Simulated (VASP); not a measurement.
# TcIr (P-6m2) in VASP: a series of runs

Runs on TcIr. Level: r2SCAN. Tasks: single point, relaxation of cell and atoms.

All numbers are computed with VASP 6.6.1; they aren't measurements. Logs are shortened: lines on timing, memory, paths and dates and some standing lists are left out, and cuts for length are marked.

**1. The cell of the first run**

It takes space group P-6m2 (No. 187, hexagonal). Conventional cell: a = 2.737 Å, b = 2.737 Å, c = 4.351 Å, α = 90.00°, β = 90.00°, γ = 120.00°. Within 3.5 Å of Tc (site symmetry -6m2) lie 6 Ir at 2.69 Å and 6 Tc at 2.74 Å. Ir (site symmetry -6m2) has 6 Tc at 2.69 Å and 6 Ir at 2.74 Å within 3.5 Å.

**2. Single point, r2SCAN**

Contents of POSCAR:

```
TcIr
1.0
    2.7366333404      0.0000000000      0.0000000000
   -1.3683166702      2.3699939936      0.0000000000
    0.0000000000      0.0000000000      4.3509474575
Tc Ir
1 1
Direct
    0.3333333333      0.6666666667      0.0000000000
    0.6666666667      0.3333333333      0.5000000000
```

Contents of INCAR.step1:

```
  PREC = Accurate
  ENCUT = 520
  ISMEAR = -1
  SIGMA = 0.05
  LREAL = F
  LASPH = T
  NELM = 80
  NBANDS = 18
  GGA = PE
  ALGO = Normal
  EDIFF = 1E-4
  LWAVE = T
  LCHARG = F
```

Contents of INCAR.step2:

```
  PREC = Accurate
  ENCUT = 520
  EDIFF = 1E-7
  ISMEAR = -1
  SIGMA = 0.05
  LREAL = F
  LASPH = T
  NELM = 80
  ALGO = Normal
  ISIF = 2
  LWAVE = F
  LCHARG = F
  METAGGA = R2SCAN
  LMIXTAU = T
  NBANDS = 18
  ISTART = 1
```

Contents of KPOINTS:

```
regular mesh
0
Gamma
  11 11 6
```

Potentials or basis: VASP PAW PBE potentials, release 64 (Tc_pv, Ir).

Run with:

```bash
> cat potpaw_PBE.64/Tc_pv/POTCAR potpaw_PBE.64/Ir/POTCAR > POTCAR
> cp INCAR.step1 INCAR
> mpirun -np 1 vasp_std > vasp.out
> cp INCAR.step2 INCAR
> mpirun -np 1 vasp_std > vasp.out
```

OUTCAR:

```text
PREC = Accurate
   ENCUT = 520
   EDIFF = 1E-7
   ISMEAR = -1
   LREAL = F
   LASPH = T
   NELM = 80
   ISIF = 2
   METAGGA = R2SCAN
   ISTART = 1

 ion  position               nearest neighbor table
   1  0.333  0.667  0.000-   2 2.69   2 2.69   2 2.69   2 2.69   2 2.69   2 2.69
   2  0.667  0.333  0.500-   1 2.69   1 2.69   1 2.69   1 2.69   1 2.69   1 2.69

  LATTYP: Found a hexagonal cell.
 ALAT       =     2.7366333404
 C/A-ratio  =     1.5898905393

  Lattice vectors:

 A1 = (   2.7366333404,   0.0000000000,   0.0000000000)
 A2 = (  -1.3683166702,   2.3699939936,   0.0000000000)
 A3 = (   0.0000000000,   0.0000000000,   4.3509474575)

Analysis of symmetry for initial positions (statically):
=====================================================================
 Subroutine PRICEL returns:
 Original cell was already a primitive cell.

 Routine SETGRP: Setting up the symmetry group for a
 hexagonal supercell.

 Subroutine GETGRP returns: Found 12 space group operations
 (whereof 12 operations were pure point group operations)
 out of a pool of 24 trial point group operations.

The static configuration has the point symmetry D_3h.

Analysis of symmetry for dynamics (positions and initial velocities):
=====================================================================
 Subroutine PRICEL returns:
 Original cell was already a primitive cell.

 Routine SETGRP: Setting up the symmetry group for a
 hexagonal supercell.

 Subroutine GETGRP returns: Found 12 space group operations
 (whereof 12 operations were pure point group operations)
 out of a pool of 24 trial point group operations.

The dynamic configuration has the point symmetry D_3h.

 Subroutine INISYM returns: Found 12 space group operations
 (whereof 12 operations are pure point group operations),
 and found     1 'primitive' translations

----------------------------------------------------------------------------------------

                                     Primitive cell

  volume of cell :      28.2194

  direct lattice vectors                    reciprocal lattice vectors
     2.736633340  0.000000000  0.000000000     0.365412489  0.210970999  0.000000000
    -1.368316670  2.369993994  0.000000000     0.000000000  0.421941998  0.000000000
     0.000000000  0.000000000  4.350947458     0.000000000  0.000000000  0.229834998

  length of vectors
     2.736633340  2.736633340  4.350947458     0.421941998  0.421941998  0.229834998

  position of ions in fractional coordinates (direct lattice)
     0.333333333  0.666666667  0.000000000
     0.666666667  0.333333333  0.500000000

  ion indices of the primitive-cell ions
   primitive index   ion index
                 1           1
                 2           2

----------------------------------------------------------------------------------------

 KPOINTS: regular mesh

Automatic generation of k-mesh.
 Grid dimensions read from file:
 generate k-points for:   11   11    6

 Generating k-lattice:

  Cartesian coordinates                     Fractional coordinates (reciprocal lattice)
     0.033219317  0.019179182  0.000000000     0.090909091  0.000000000  0.000000000
     0.000000000  0.038358363  0.000000000     0.000000000  0.090909091  0.000000000
     0.000000000  0.000000000  0.038305833     0.000000000  0.000000000  0.166666667

  Length of vectors
     0.038358363  0.038358363  0.038305833

  Shift w.r.t. Gamma in fractional coordinates (k-lattice)
     0.000000000  0.000000000  0.000000000

 Subroutine IBZKPT returns following result:
 ===========================================

 Found     64 irreducible k-points:

 Following reciprocal coordinates:
            Coordinates               Weight
  0.000000  0.000000  0.000000      1.000000
  0.090909  0.000000  0.000000      6.000000
  0.181818  0.000000  0.000000      6.000000
  0.272727  0.000000  0.000000      6.000000
  0.363636 -0.000000  0.000000      6.000000
  0.454545  0.000000  0.000000      6.000000
[... 16 lines left out ...]
  0.090909  0.090909  0.166667     12.000000
  0.181818  0.090909  0.166667     24.000000
 [... further k-points ...]
   k-points           NKPTS =     64   k-points in BZ     NKDIM =     64   number of bands    NBANDS=     18
   number of dos      NEDOS =    301   number of ions     NIONS =      2
   total plane-waves  NPLWV =  12800
   dimension x,y,z NGX =    20 NGY =   20 NGZ =   32
   dimension x,y,z NGXF=    40 NGYF=   40 NGZF=   64
   ions per type =               1   1
   NGX,Y,Z   is equivalent  to a cutoff of  12.15, 12.15, 12.23 a.u.
   NGXF,Y,Z  is equivalent  to a cutoff of  24.30, 24.30, 24.45 a.u.
 SYSTEM =  unknown system
   PREC   = accura    normal or accurate (medium, high low for compatibility)
   ISTART =      1    job   : 0-new  1-cont  2-samecut
   ICHARG =      0    charge: 1-file 2-atom 10-const
   ISPIN  =      1    spin polarized calculation?
   LNONCOLLINEAR =      F non collinear calculations
   LSORBIT =      F    spin-orbit coupling
   LASPH  =      T    aspherical Exc in radial PAW
   ENCUT  =  520.0 eV  38.22 Ry    6.18 a.u.   5.09  5.09  8.09*2*pi/ulx,y,z
   NELM   =     80;   NELMIN=  2; NELMDL=  0     # of ELM steps
   EDIFF  = 0.1E-06   stopping-criterion for ELM
   LREAL  =      F    real-space projection
   EDIFFG = 0.1E-05   stopping-criterion for IOM
   NSW    =      0    number of steps for IOM
   IBRION =     -1    ionic relax: 0-MD 1-quasi-New 2-CG
   NFREE  =      0    steps in history (QN), initial steepest desc. (CG)
   ISIF   =      2    stress and relaxation
   ISYM   =      2    0-nonsym 1-usesym 2-fastsym
   POTIM  = 0.5000    time-step for ionic-motion
   TEBEG  =    0.0;   TEEND  =   0.0 temperature during run
   PSTRESS=    0.0 pullay stress
   NELECT =      22.0000    total number of electrons
   NUPDOWN=      -1.0000    fix difference up-down
   EMIN   =  10.00;   EMAX   =-10.00  energy-range for DOS
   EFERMI =   0.00;   METHOD = LEGACY
   ISMEAR =    -1;   SIGMA  =   0.05  broadening in eV -4-tet -1-fermi 0-gaus
   EFERMI_NEDOS =   21; number of points for ismear=-14 and -15
   IALGO  =     38    algorithm
   IMIX   =      4    mixing-type and parameters
     AMIX     =   0.40;   BMIX     =  1.00
     AMIX_MAG =   1.60;   BMIX_MAG =  1.00
  volume/ion in A,a.u.               =      14.11        95.22
  Fermi-wavevector in a.u.,A,eV,Ry     =   1.506722  2.847292 30.888103  2.270211
  Thomas-Fermi vector in A             =   2.617402
   LORBIT       =      0    0 simple, 1 ext, 2 COOP (PROOUT), +10 PAW based schemes
   METAGGA = R2SCAN    functional components
   LHFCALC =     F    Hartree Fock is set to
   AEXX    =    0.0000 exact exchange contribution
   IVDW    =     0    specifies the selected vdW correction
   LEPSILON=     F    determine dielectric tensor
   LRPA    =     F    only Hartree local field effects (RPA)
 non-spin polarized calculation
  energy-cutoff  :      520.00
  volume of cell :       28.22
 maximum number of plane-waves:       778
   NGX = 11   NGY = 11   NGZ = 17

 number of electron      22.0000000 magnetization

 Free energy of the ion-electron system (eV)
  ---------------------------------------------------
  ext. energy  EPLUGINS =         0.00000000
  ---------------------------------------------------
  free energy    TOTEN  =       -78.80387220 eV

  energy without entropy =      -78.79038515  energy(sigma->0) =      -78.79712867

 E-fermi :  11.6494     XC(G=0): -15.2957

 val. band max:       11.6215202476   @ k =   0.3636  -0.0000   0.0000
 cond. band min:      11.6517409670   @ k =   0.0909   0.0909   0.3333
 fundamental gap:      0.0302207194
 Fermi energy:        11.6493652812

 k-point     1 :       0.0000    0.0000    0.0000
  band No.  band energies     occupation
      1     -28.9839      2.00000
      2     -28.3113      2.00000
      3     -28.3113      2.00000
      4       1.4345      2.00000
      5       4.5666      2.00000
      6       8.1200      2.00000
[... 10 lines left out ...]
     17      26.5286      0.00000
     18      29.0559      0.00000

 k-point     2 :       0.0909    0.0000    0.0000
  band No.  band energies     occupation
      1     -28.9734      2.00000
      2     -28.3956      2.00000
      3     -28.3303      2.00000
      4       1.7724      2.00000
      5       4.8153      2.00000
      6       7.7693      2.00000
[... 10 lines left out ...]
     17      27.1279      0.00000
     18      29.4500      0.00000

 k-point     3 :       0.1818    0.0000    0.0000
  band No.  band energies     occupation
      1     -28.9452      2.00000
      2     -28.6186      2.00000
      3     -28.3811      2.00000
      4       2.6946      2.00000
      5       5.3650      2.00000
      6       7.2375      2.00000
[... 10 lines left out ...]
     17      27.7840      0.00000
     18      29.7308      0.00000

 k-point     4 :       0.2727    0.0000    0.0000
  band No.  band energies     occupation
      1     -28.9079      2.00000
      2     -28.9029      2.00000
      3     -28.4471      2.00000
      4       3.8271      2.00000
      5       5.5461      2.00000
      6       6.8156      2.00000
[... 375 lines left out ...]
      4       4.1945      2.00000
      5       4.9835      2.00000
      6       6.3539      2.00000
[... 10 lines left out ...]
     17      23.6519      0.00000
     18      25.3934      0.00000

 k-point    23 :       0.0909    0.0909    0.1667
  band No.  band energies     occupation
      1     -28.9604      2.00000
      2     -28.5435      2.00000
      3     -28.3708      2.00000
      4       2.6654      2.00000
      5       5.3841      2.00000
      6       7.3032      2.00000
[... 10 lines left out ...]
     17      27.5403      0.00000
     18      29.7976      0.00000

 k-point    24 :       0.1818    0.0909    0.1667
  band No.  band energies     occupation
      1     -28.9252      2.00000
      2     -28.7833      2.00000
      3     -28.4424      2.00000
      4       3.6933      2.00000
      5       5.8677      2.00000
      6       6.8321      2.00000
[... 10 lines left out ...]
     17      26.9512      0.00000
     18      28.3849      0.00000

 [... further k-points ...]

------------------------ aborting loop because EDIFF is reached ----------------------------------------

  FORCE on cell =-STRESS in cart. coord.  units (eV):
  Direction    XX          YY          ZZ          XY          YZ          ZX
  --------------------------------------------------------------------------------------
  -------------------------------------------------------------------------------------
  Total        0.2025702      0.2025702      0.2069150     -0.0000000      0.0000000      0.0000000
  in kB       11.5010735     11.5010735     11.7477524     -0.0000000      0.0000000      0.0000000
  external PRESSURE =      11.5832998 kB  Pullay stress =       0.0000000 kB

 VOLUME and BASIS-vectors are now :
 -----------------------------------------------------------------------------
  energy-cutoff  :      520.00
  volume of cell :       28.22
      direct lattice vectors                 reciprocal lattice vectors
     2.736633340  0.000000000  0.000000000     0.365412489  0.210970999  0.000000000
    -1.368316670  2.369993994  0.000000000     0.000000000  0.421941998  0.000000000
     0.000000000  0.000000000  4.350947458     0.000000000  0.000000000  0.229834998

 POSITION                                       TOTAL-FORCE (eV/Angst)
 -----------------------------------------------------------------------------------
     -0.00000      1.58000      0.00000        -0.000000      0.000000      0.000000
      1.36832      0.79000      2.17547         0.000000      0.000000      0.000000
 -----------------------------------------------------------------------------------
    total drift:                               -0.000000      0.000000     -0.000000

  FREE ENERGIE OF THE ION-ELECTRON SYSTEM (eV)
  ---------------------------------------------------
  free  energy   TOTEN  =       -78.8038721991 eV

  energy  without entropy=      -78.7903851459  energy(sigma->0) =      -78.79712867
```

Wall time 4 min (1 thread of Intel Xeon 8259CL, shared host); peak memory 0.17 GiB.

What came out:

```yaml
Free_energy: -78.8039 eV
Pressure: 1.2 GPa
Band_gap_on_the_k_mesh: zero (bands 11 and 12 overlap by 2.78 eV)
```

Levels at points of the mesh, in eV from the Fermi level:
| k point | band 7 | band 8 | band 9 | band 10 | band 11 | band 12 | band 13 | band 14 | band 15 | band 16 |
| --- | --- | --- | --- | --- | --- | --- | --- | --- | --- | --- |
| (0.00, 0.00, 0.00) | -3.53 | -2.72 | -1.81 | -1.81 | -1.60 | -1.60 | 0.52 | 1.63 | 1.63 | 9.92 |
| (0.00, 0.00, 0.50) | -3.78 | -3.78 | -2.78 | -2.73 | -2.73 | 0.24 | 0.24 | 1.30 | 1.30 | 14.39 |

Caveat: the PAW data sets were made with another functional, which shifts forces and pressure a little; spin-orbit coupling is left out, which moves the levels of the heavy elements.

**3. Relaxation of cell and atoms, r2SCAN**

This run uses another cell than the first one, of 14.16 Å³/atom.

Contents of POSCAR:

```
TcIr
1.0
    2.7399060000      0.0000000000      0.0000000000
   -1.3699530000      2.3728280000      0.0000000000
    0.0000000000      0.0000000000      4.3554610000
Tc Ir
1 1
Direct
    0.3333333333      0.6666666667      0.0000000000
    0.6666666667      0.3333333333      0.5000000000
```

Contents of INCAR.step1:

```
ALGO     = Normal         # electronic algorithm
EDIFF    = 1E-4           # SCF threshold, eV
ENCUT    = 600            # plane-wave cutoff, eV
GGA      = PE             # functional
ISMEAR   = -1             # smearing method
LASPH    = T              # aspherical terms in the spheres
LCHARG   = F              # write CHGCAR
LREAL    = F              # projectors in reciprocal space
LWAVE    = T              # write WAVECAR
NELM     = 60             # most SCF steps
PREC     = Accurate       # precision mode
SIGMA    = 0.05           # smearing width, eV
```

Contents of INCAR.step2:

```
ALGO     = Normal         # electronic algorithm
EDIFF    = 1E-6           # SCF threshold, eV
EDIFFG   = -0.03          # ionic threshold
ENCUT    = 600            # plane-wave cutoff, eV
IBRION   = 2              # ionic algorithm
ISIF     = 3              # what is computed and relaxed
ISMEAR   = -1             # smearing method
ISTART   = 1            
LASPH    = T              # aspherical terms in the spheres
LCHARG   = F              # write CHGCAR
LMIXTAU  = T            
LREAL    = F              # projectors in reciprocal space
LWAVE    = F              # write WAVECAR
METAGGA  = R2SCAN         # meta-GGA
NELM     = 60             # most SCF steps
NSW      = 60             # ionic steps
PREC     = Accurate       # precision mode
SIGMA    = 0.05           # smearing width, eV
```

Contents of KPOINTS:

```
k-points
0
Gamma
  11 11 6
```

Potentials or basis: VASP PAW PBE potentials, release 64 (Tc_pv, Ir).

Run with:

```bash
> cat potpaw_PBE.64/Tc_pv/POTCAR potpaw_PBE.64/Ir/POTCAR > POTCAR
> cp INCAR.step1 INCAR
> mpirun -np 1 vasp_std > vasp.out
> cp INCAR.step2 INCAR
> mpirun -np 1 vasp_std > vasp.out
```

Run time: 2.5 min. Hardware: 1 thread of Intel Xeon 8259CL, shared host; peak memory 0.19 GiB.

The run converged. Its results:

* Free energy: -78.8049 eV
* Pressure after relaxing: 0.1 GPa
* Band gap on the k mesh: zero (bands 11 and 12 overlap by 2.76 eV)

Final structure:
```
Tc Ir
1.0
     2.73991    0.00000    0.00000
    -1.36995    2.37283    0.00000
     0.00000    0.00000    4.35546
Tc Ir
1 1
Direct
  0.33333 0.66667 0.00000
  0.66667 0.33333 0.50000
```

Levels at points of the mesh, in eV from the Fermi level:
```csv
k point,band 7,band 8,band 9,band 10,band 11,band 12,band 13,band 14,band 15
"(0.00, 0.00, 0.00)",-3.51,-2.71,-1.80,-1.80,-1.59,-1.59,0.52,1.63,1.63
"(0.00, 0.00, 0.50)",-3.77,-3.77,-2.76,-2.71,-2.71,0.24,0.24,1.29,1.29
```

Caveat: the PAW data sets were made with another functional, which shifts forces and pressure a little; spin-orbit coupling is left out, which moves the levels of the heavy elements.

The gap in the log of VASP goes by the Fermi energy; the results here count the filled bands.